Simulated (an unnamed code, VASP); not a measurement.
## Cross-check of BaO between VASP and the unnamed code

Wanted: the spread between two codes on one cell, functional and k mesh.

Calculated with the unnamed code; plane waves, with VASP 6.6.1 beside it; band structure at LDA, band structure at PBE and band structure at PBE, spin-orbit coupling.

The database entry behind the starting cell differs from later determinations by our own check (about 0.7 % short), so it need not match the best structure at ambient conditions.

### Step 1. The structure

The structure is cubic, space group Fm-3m (No. 225). Conventional cell: a = 5.500 Å, b = 5.500 Å, c = 5.500 Å, α = 90.00°, β = 90.00°, γ = 90.00°. Nearest to Ba lie 6 O at 2.75 Å. Nearest to O lie 6 Ba at 2.75 Å. Farther neighbours and most contacts between anions are not listed.

### Step 2. VASP: band structure, LDA

The same path points are solved in both programs, so levels can be compared one by one.

Lines of VASP's logs that name or quote its potential files are left out.

Contents of INCAR:

```
SYSTEM = BaO
PREC = Accurate
ENCUT = 520
EDIFF = 1E-06
NELM = 100
ISMEAR = 0
SIGMA = 0.02
LREAL = .FALSE.
ALGO = Normal
GGA = CA
NBANDS = 20
LORBIT = 11
LWAVE = .FALSE.
LCHARG = .FALSE.
KPAR = 4
```

Contents of POSCAR:

```
BaO
1.0
    0.0000000000      2.7500000000      2.7500000000
    2.7500000000      0.0000000000      2.7500000000
    2.7500000000      2.7500000000      0.0000000000
Ba O
1 1
Direct
    0.0000000000      0.0000000000      0.0000000000
    0.5000000000      0.5000000000      0.5000000000
```

Contents of KPOINTS:

```
Automatic mesh
0
Gamma
4 4 4
0 0 0
```

Contents of KPOINTS_OPT:

```
Line mode
16
Line-mode
Reciprocal
  0.00000000   0.00000000   0.00000000 GAMMA
  0.50000000   0.00000000   0.50000000 X

  0.50000000   0.00000000   0.50000000 X
  0.50000000   0.25000000   0.75000000 W

  0.50000000   0.25000000   0.75000000 W
  0.37500000   0.37500000   0.75000000 K

  0.37500000   0.37500000   0.75000000 K
  0.00000000   0.00000000   0.00000000 GAMMA

  0.00000000   0.00000000   0.00000000 GAMMA
  0.50000000   0.50000000   0.50000000 L

  0.50000000   0.50000000   0.50000000 L
  0.62500000   0.25000000   0.62500000 U

  0.62500000   0.25000000   0.62500000 U
  0.50000000   0.25000000   0.75000000 W

  0.50000000   0.25000000   0.75000000 W
  0.50000000   0.50000000   0.50000000 L

  0.50000000   0.50000000   0.50000000 L
  0.37500000   0.37500000   0.75000000 K

  0.62500000   0.25000000   0.62500000 U
  0.50000000   0.00000000   0.50000000 X
```

The projector-augmented-wave data sets are Ba_sv and O (PBE family, release 64).

On the command line:

```sh
mpirun -np 4 vasp_std
```

Numbers of over 12 decimals in the logs are rounded to 6 here.

The log of the run:

```text
[banner, memory and clock lines left out]
running    4 mpi-ranks, on    1 nodes
 distrk:  each k-point on    1 cores,    4 groups
 distr:  one band on    1 cores,    1 groups

 POSCAR found type information on POSCAR BaO
 POSCAR found :  2 types and       2 ions
|                                                                             |
|               ----> ADVICE to this user running VASP <----                  |
|                                                                             |
|     You enforced a specific xc type in the INCAR file but a different       |
|     [... a line on the potential file left out ...]
|     I HOPE YOU KNOW WHAT YOU ARE DOING!                                     |
|                                                                             |

 LDA part: xc-table for (Slater(with rela. corr.)+CA(PZ))
 , standard interpolation
 POSCAR, INCAR and KPOINTS ok, starting setup
 FFT: planning ... GRIDC
 FFT: planning ... GRID_SOFT
 FFT: planning ... GRID
 WAVECAR not read
 entering main loop
       N       E                     dE             d eps       ncg     rms          rms(c)
DAV:   1     0.665555510190E+02    0.66556E+02   -0.75054E+03   320   0.735E+02
DAV:   2    -0.126233693400E+02   -0.79179E+02   -0.73108E+02   400   0.168E+02
DAV:   3    -0.155968127043E+02   -0.29734E+01   -0.29530E+01   400   0.288E+01
DAV:   4    -0.156276521887E+02   -0.30839E-01   -0.30830E-01   376   0.311E+00
DAV:   5    -0.156280692516E+02   -0.41706E-03   -0.41703E-03   396   0.306E-01    0.918E+00
DAV:   6    -0.135041539302E+02    0.21239E+01   -0.45300E+00   356   0.158E+01    0.639E+00
DAV:   7    -0.132459887788E+02    0.25817E+00   -0.36312E-01   368   0.432E+00    0.241E+00
DAV:   8    -0.131834638872E+02    0.62525E-01   -0.13019E-01   384   0.251E+00    0.448E-01
DAV:   9    -0.131824982384E+02    0.96565E-03   -0.53047E-03   380   0.517E-01    0.191E-01
DAV:  10    -0.131824920177E+02    0.62206E-05   -0.10909E-03   364   0.226E-01    0.806E-02
DAV:  11    -0.131824550309E+02    0.36987E-04   -0.20667E-04   372   0.102E-01    0.277E-02
DAV:  12    -0.131824496205E+02    0.54103E-05   -0.13178E-05   364   0.238E-02    0.526E-03
DAV:  13    -0.131824492395E+02    0.38104E-06   -0.96948E-07   308   0.654E-03
   1 F= -.13182449E+02 E0= -.13182449E+02  d E =-.503906E-17
 Start KPOINTS_OPT (optional k-point list driver)
k-point batch [1-8\160]
       N       E                     dE             ncg
DAV:   1    -0.293562981114E+03   -0.10037E+04      320
DAV:   2    -0.935261833417E+03   -0.64170E+03      392
DAV:   3    -0.960280849903E+03   -0.25019E+02      396
DAV:   4    -0.960602007469E+03   -0.32116E+00      404
DAV:   5    -0.960606582553E+03   -0.45751E-02      400
DAV:   6    -0.960606667723E+03   -0.85171E-04      420
DAV:   7    -0.960606669678E+03   -0.19541E-05      388
DAV:   8    -0.960606669724E+03   -0.46845E-07      260
[...]
k-point batch [153-160\160]
       N       E                     dE             ncg
DAV:   1    -0.340099651886E+03   -0.53464E+04      320
DAV:   2    -0.951428618367E+03   -0.61133E+03      416
DAV:   3    -0.977844449283E+03   -0.26416E+02      428
DAV:   4    -0.978091592380E+03   -0.24714E+00      404
DAV:   5    -0.978093374117E+03   -0.17817E-02      384
DAV:   6    -0.978093390838E+03   -0.16721E-04      416
DAV:   7    -0.978093391017E+03   -0.17891E-06      304
```

From OUTCAR (step 2):

```text
ion  position               nearest neighbor table
   1  0.000  0.000  0.000-   2 2.75   2 2.75   2 2.75   2 2.75   2 2.75   2 2.75
   2  0.500  0.500  0.500-   1 2.75   1 2.75   1 2.75   1 2.75   1 2.75   1 2.75

  LATTYP: Found a face centered cubic cell.
 ALAT       =     5.5000000000

 Subroutine GETGRP returns: Found 48 space group operations
 (whereof 48 operations were pure point group operations)

The static configuration has the point symmetry O_h .

 Found      8 irreducible k-points:

   k-points           NKPTS =      8   k-points in BZ     NKDIM =      8   number of bands    NBANDS=     20

   dimension x,y,z NGX =    30 NGY =   30 NGZ =   30
   dimension x,y,z NGXF=    60 NGYF=   60 NGZF=   60

   ENCUT  =  520.0 eV  38.22 Ry    6.18 a.u.   7.23  7.23  7.23*2*pi/ulx,y,z

   NELECT =      16.0000    total number of electrons

 k-points in reciprocal lattice and weights: Automatic mesh
   0.00000000  0.00000000  0.00000000       0.016
   0.25000000  0.00000000  0.00000000       0.125
   0.50000000  0.00000000  0.00000000       0.062
   0.25000000  0.25000000  0.00000000       0.094
   0.50000000  0.25000000  0.00000000       0.375
  -0.25000000  0.25000000  0.00000000       0.188
   0.50000000  0.50000000  0.00000000       0.047
  -0.25000000  0.50000000  0.25000000       0.094

 average (electrostatic) potential at core
       1 -35.6616       2 -70.6314

 E-fermi :   1.7845

 k-point     1 :       0.0000    0.0000    0.0000
  band No.  band energies     occupation
    ...
      4      -8.5543      2.00000
      5      -8.5543      2.00000
      6       1.2462      2.00000
      7       1.2462      2.00000
      8       1.2462      2.00000
      9       5.0794      0.00000
     10       6.2403      0.00000
     11       6.2403      0.00000
     12       6.2403      0.00000
     13       8.6130      0.00000
    ...

 k-point     2 :       0.2500    0.0000    0.0000
  band No.  band energies     occupation
    ...
      4      -8.6207      2.00000
      5      -8.6207      2.00000
      6       0.2217      2.00000
      7       0.5812      2.00000
      8       0.5812      2.00000
      9       5.9976      0.00000
     10       7.3618      0.00000
     11       7.3618      0.00000
     12       7.3694      0.00000
     13      10.0664      0.00000
    ...

 k-point     3 :       0.5000    0.0000    0.0000
  band No.  band energies     occupation
    ...
      4      -8.6836      2.00000
      5      -8.6836      2.00000
      6      -0.5062      2.00000
      7       0.0448      2.00000
      8       0.0448      2.00000
      9       6.5021      0.00000
     10       8.8466      0.00000
     11       8.8466      0.00000
     12       9.7394      0.00000
     13      12.3731      0.00000
    ...

  Total       -0.2022478     -0.2022478     -0.2022478     -0.0000000     -0.0000000     -0.0000000
  in kB       -7.7905193     -7.7905193     -7.7905193     -0.0000000     -0.0000000     -0.0000000
  external PRESSURE =      -7.7905193 kB  Pullay stress =       0.0000000 kB

  energy-cutoff  :      520.00
  volume of cell :       41.59
      direct lattice vectors                 reciprocal lattice vectors
     0.000000000  2.750000000  2.750000000    -0.181818182  0.181818182  0.181818182
     2.750000000  0.000000000  2.750000000     0.181818182 -0.181818182  0.181818182
     2.750000000  2.750000000  0.000000000     0.181818182  0.181818182 -0.181818182

 POSITION                                       TOTAL-FORCE (eV/Angst)
 -----------------------------------------------------------------------------------
      0.00000      0.00000      0.00000         0.000000      0.000000     -0.000000
      2.75000      2.75000      2.75000        -0.000000     -0.000000      0.000000
 -----------------------------------------------------------------------------------
    total drift:                                0.000000      0.000000      0.000000

  FREE ENERGIE OF THE ION-ELECTRON SYSTEM (eV)
  ---------------------------------------------------
  free  energy   TOTEN  =       -13.1824492395 eV

  energy  without entropy=      -13.1824492395  energy(sigma->0) =      -13.18244924

 total charge
# of ion       s       p       d       tot
------------------------------------------
    1        2.013   5.597   0.355   7.965
    2        1.547   3.363   0.000   4.910
--------------------------------------------------
tot          3.560   8.960   0.355  12.875

[... 3 further parts left out ...]
```

Harder data sets than Ba_sv exist (the GW ones), and pressures, volumes and forces can shift noticeably with them.

### Step 3. The unnamed code: band structure, LDA

The unnamed code runs on its default PAW (the set named soft_2) files.

The same cell, functional (in two slightly different forms), mesh and smearing now go to the unnamed code, which takes its cutoff from its data sets.

Contents of input.yaml:

```yaml
crystal:
  lattice:
    - [0.0, 2.75, 2.75]
    - [2.75, 0.0, 2.75]
    - [2.75, 2.75, 0.0]
  atoms:
    - { symbol: Ba, position: [0.0, 0.0, 0.0] }
    - { symbol: O, position: [0.5, 0.5, 0.5] }
hamiltonian:
  xc: lda
  pseudopotentials: { kind: paw }
kpoints:
  mp_grid: { grid: [4, 4, 4] }
  band_path:
    path:
      - [0.0, 0.0, 0.0]
      - [0.16667, 0.0, 0.16667]
      - [0.33333, 0.0, 0.33333]
      - [0.5, 0.0, 0.5]
      - [0.5, 0.08333, 0.58333]
      - [0.5, 0.18333, 0.68333]
      - [0.5, 0.25, 0.75]
      - [0.45, 0.3, 0.75]
      - [0.40833, 0.34167, 0.75]
      - [0.35, 0.35, 0.7]
      - [0.225, 0.225, 0.45]
      - [0.075, 0.075, 0.15]
      - [0.03333, 0.03333, 0.03333]
      - [0.23333, 0.23333, 0.23333]
      - [0.4, 0.4, 0.4]
      - [0.51667, 0.46667, 0.51667]
      - [0.55833, 0.38333, 0.55833]
      - [0.60833, 0.28333, 0.60833]
      - [0.60833, 0.25, 0.64167]
      - [0.55833, 0.25, 0.69167]
      - [0.51667, 0.25, 0.73333]
      - [0.5, 0.3, 0.7]
      - [0.5, 0.38333, 0.61667]
      - [0.5, 0.48333, 0.51667]
      - [0.475, 0.475, 0.55]
      - [0.425, 0.425, 0.65]
      - [0.38333, 0.38333, 0.73333]
      - [0.59167, 0.18333, 0.59167]
      - [0.55, 0.1, 0.55]
      - [0.5, 0.0, 0.5]
    npoints: 1
scf:
  occupations: { method: gaussian, width: 0.02 }
  n_extra_bands: 7
output:
  forces: true
  stress: true
  eigenvalues: true
```

On the command line:

```sh
dft run input.yaml --threads 2 --pin off --max-ram 4608MiB --backend cpu --events-out ev --progress --plain --runs-dir out
```

The log of the run:

```text
scf.n_extra_bands = 7 over 8 filled bands (N_el = 16.0): the run solves 15 bands
Engine: dft, x86_64-unknown-linux-gnu
Pseudopotentials: kind: paw
Pseudopotential: Ba, paw, valence charge 10, recommended cutoff 420 eV (normal), Ba.paw
Pseudopotential: O, paw, valence charge 6, recommended cutoff 420 eV (normal), O.paw
Functional definition: SPW92
  exchange = slater_x
  correlation = pw_c
Crystal: 2 atoms, lattice volume = 41.594 Å³
Basis set: ecut = 420 eV, 869 PW (Γ)
Bands: 15, of which v1, the nominal top of the filled ones, is band 8 counted from 1 (7 counted from 0)
Symmetry: 48 space group operations
Space group: Fm-3m (ITA 225), of the structure as read, at distance tolerance 3.5e-5 Å
k-points: 8 of 64
Non-local potential: Ba, projectors of the file, l = 0: 3, l = 1: 2, l = 2: 2, l = 3: 2
Non-local potential: O, projectors of the file, l = 0: 2, l = 1: 2, l = 2: 1
PAW form: soft (Blöchl's): semilocal exchange-correlation on the pseudo side does not see the compensation charge
PAW frozen core: Ba, regenerated for the run's functional, and the local potential with it (the file was generated under x = pbe(κ = 0.804, μ = 0.219515), c = pbe(β = 0.066725))
PAW frozen core: O, regenerated for the run's functional, and the local potential with it (the file was generated under x = pbe(κ = 0.804, μ = 0.219515), c = pbe(β = 0.066725))
PAW one-centre angular grid: Ba, 194 points (default); XC on 64 Gauss nodes
PAW one-centre angular grid: O, 110 points (default); XC on 64 Gauss nodes
Initial density: superposition of atomic densities (neutral atoms: chi_scale 0, normalization atom), corrected by the library's trained network
Initial wavefunctions: pseudopotential atomic-orbital guess
Functional: x = slater, c = lda
SCF iter   1: F=—  HF=-6337.604788 eV  |F-HF|=—  |Δ(HF+E_count)|=         —  Δρ=1.40e-2  dr2=8.82e-2  ethr=1.77e-3  ⟨swp⟩=7.4  Hψ=875  notcnv=0  defer=2
preconditioner: auto → none  [insulator: Δε(μ)=1.575 eV  Ē_g=14.463 eV  σ=0.020 eV  W_gap=1.00  n_scr=14 (ndim 8)  ℏωp=21.5 eV  f_vac=0.000  D(μ)=0.00/eV (n_scr^D=0)  ε∞_Penn≈3.2]
SCF iter   2: F=—  HF=-6337.586353 eV  |F-HF|=—  |Δ(HF+E_count)|=   1.84e-2  Δρ=4.59e-3  dr2=1.09e-2  ethr=5.52e-4  ⟨swp⟩=2.0  Hψ=206  notcnv=0  defer=18
SCF iter   3: F=—  HF=-6337.584318 eV  |F-HF|=—  |Δ(HF+E_count)|=   2.04e-3  Δρ=8.17e-4  dr2=1.13e-4  ethr=6.82e-5  ⟨swp⟩=2.2  Hψ=154  notcnv=0  defer=20
SCF iter   4: F=—  HF=-6337.584298 eV  |F-HF|=—  |Δ(HF+E_count)|=   2.00e-5  Δρ=2.99e-4  dr2=3.76e-5  ethr=7.08e-7  ⟨swp⟩=2.0  Hψ=159  notcnv=0  defer=21
SCF iter   5: F=—  HF=-6337.584288 eV  |F-HF|=—  |Δ(HF+E_count)|=   9.89e-6  Δρ=1.04e-4  dr2=4.73e-6  ethr=2.35e-7  ⟨swp⟩=1.9  Hψ=137  notcnv=0  defer=21
SCF iter   6: F=-6337.584287 eV  HF=-6337.584287 eV  |F-HF|=7.04e-8  |Δ(HF+E_count)|=   8.81e-7  Δρ=1.39e-5  dr2=7.84e-8  ethr=6.25e-10  ⟨swp⟩=8.8  Hψ=789  notcnv=0
SCF 1 converged in 6 iterations: F = -6337.584287 eV  dr2 = 7.84e-8
  greatest PAW one-centre occupation: 0.956 electrons in one spin orbital (limit 2), on the Ba atom at site 0 (counted from 0), in its partial waves of l = 0
NSCF: frozen V_eff on 30 k-points
SCF converged after 6 iterations
Free energy (F): -6337.584287 eV
Harris-Foulkes:  -6337.584287 eV  (|F-HF|=7.04e-8)
Internal energy: -6337.584287 eV  (E = F + TS)
E sigma→0 (E₀):  -6337.584287 eV
Fermi energy:    9.403306 eV
--- Per-component energies (eV) ---
  E_band       = -15.430930
  E_kinetic    = 343.906055
  E_local      = -554.747580  (includes V_loc(G=0)·N_el)
  E_nonlocal   = 110.033835
  E_hartree    = 195.787654
  E_xc         = -241.184533
  E_vxc        = -231.399571  (∫ρ·V_xc dr)
  E_paw        = -5204.326614  (= ΣΔE_a)
  E_vpaw       = -74.808019  (= ΣTr[D̂ρ^β])
  E_aug_tail   = 0.002448  (compensation charges beyond the density's cutoff)
  E_ewald      = -987.434990
  E_core_change = 0.379437  (= ΣΔE_core)
  E_smearing   = -0.000000  (= −TS)
  E_closure    = -0.000000  (closes the sum)
  Σ components = -6337.584287   (vs F -6337.584287, Δ=0.00e0)
--- Forces (eV/Å), atoms counted from 1 ---
  atom   1  Ba     0.00000000    -0.00000000    -0.00000000
  atom   2  O      0.00000000    -0.00000000     0.00000000
  max |Σ_I F_I| component: 3.00e-29 eV/Å
--- Stress (GPa, compression-positive) ---
       -2.847849      -0.000000      -0.000000
       -0.000000      -2.847849      -0.000000
       -0.000000      -0.000000      -2.847849
  P = ⅓ Tr σ = -2.8478 GPa (-28.478 kbar)
--- Band table (eV; the first three rows and the last of 8) ---
  k-point 0: bands = [... 4 lower, -1.6666, 7.9632, 7.9632, 7.9632, 11.9336, 13.1555, 13.1555, 13.1555, ... 3 higher]
  k-point 1: bands = [... 4 lower, -1.7319, 7.0186, 7.3742, 7.3742, 12.7526, 14.1718, 14.1745, 14.1745, ... 3 higher]
  k-point 2: bands = [... 4 lower, -1.7943, 6.3453, 6.8893, 6.8893, 13.3750, 15.7348, 15.7465, 15.7465, ... 3 higher]
  k-point 7: bands = [... 4 lower, -1.7281, 7.0172, 8.2525, 8.2525, 12.8996, 12.8996, 15.4810, 17.7967, ... 3 higher]
```

Elapsed: 4.8 s, on 2 threads of Intel Xeon Platinum 8259CL at 2.50GHz (Skylake/Cascade Lake), shared host; peak memory 0.34 GiB.

### Step 4. Differences

Known differences besides the PAW data sets themselves: the two LDA forms differ slightly; the cutoff is 420 eV in the unnamed code and 520 eV in VASP; the unnamed code makes its cores anew for this functional, VASP keeps those of its PBE data sets. Total energies have different zeros and are not compared.

Both answers:

```csv
quantity,unnamed code,VASP,difference
pressure (GPa),-2.85,-0.78,-2.07
gap over the path points (eV),1.821,1.728,+0.094
```

Levels at points of the path, from each program's valence-band top (eV; 3 filled, then empty):

```csv
k (reciprocal lattice),unnamed code,VASP
0.000 0.000 0.000,-0.53 -0.53 -0.53 3.44 4.66 4.66,-0.42 -0.42 -0.42 3.41 4.57 4.57
0.167 0.000 0.167,-1.43 -0.53 -0.53 3.51 4.49 5.71,-1.40 -0.45 -0.45 3.49 4.45 5.71
0.333 0.000 0.333,-0.98 -0.39 -0.39 2.27 5.78 8.01,-0.99 -0.32 -0.32 2.20 5.75 8.24
0.500 0.000 0.500,-0.26 -0.26 0.00 1.82 6.08 8.31,-0.20 -0.20 0.00 1.73 6.01 9.00
0.500 0.083 0.583,-0.59 -0.29 -0.04 2.17 6.35 7.48,-0.55 -0.25 -0.04 2.10 6.29 7.86
0.500 0.183 0.683,-1.29 -0.29 -0.16 3.33 5.63 6.87,-1.27 -0.28 -0.15 3.33 5.77 6.80
0.500 0.250 0.750,-1.48 -0.24 -0.24 4.41 4.41 6.99,-1.47 -0.23 -0.23 4.47 4.47 6.92
0.450 0.300 0.750,-1.39 -0.41 -0.19 3.68 5.32 7.03,-1.37 -0.40 -0.19 3.70 5.44 6.96
0.408 0.342 0.750,-1.19 -0.68 -0.17 3.33 6.04 7.11,-1.18 -0.66 -0.17 3.33 6.21 7.04
0.350 0.350 0.700,-1.25 -1.02 -0.22 3.78 5.86 7.39,-1.25 -1.01 -0.22 3.79 6.01 7.32
```

Among the levels compared (up to four filled and three empty ones at each point), filled levels agree within 105 meV and empty ones within 687 meV. The unnamed code's pressure holds a Pulay correction of 0.42 GPa; VASP's holds none.

### Step 5. Further runs

The difference is large enough to ask for its cause, so further runs change the set-up of one program at a time, as the table lists.

```csv
run,difference in pressure (GPa)
as above,-2.1
"cores kept as stored, as VASP does, whose cores stay as stored",-2.0
The unnamed code's larger PAW set (cutoff 900 eV),-2.1
norm-conserving potentials (cutoff 1143 eV),-2.3
```

Wall times of the further runs, in the table's order: the unnamed code 0.79 s, the unnamed code 1.7 s and the unnamed code 1.9 s, on 2 threads of Intel Xeon Platinum 8259CL at 2.50GHz (Skylake/Cascade Lake), shared host.

[end of part 1 of 2]

[Lines on the potential files, build, host, timing and source positions are cut from VASP's logs without a mark.]

[Logs are printed without paths, hosts, clocks, repeated set-up lines and the standing remarks that a program may print on its own settings, such as how far it seeks lower states.]

[Hosts, paths, dates, database ids (printed as entryN), source tags and the programs' standing remarks are cut or masked in the printed files.]
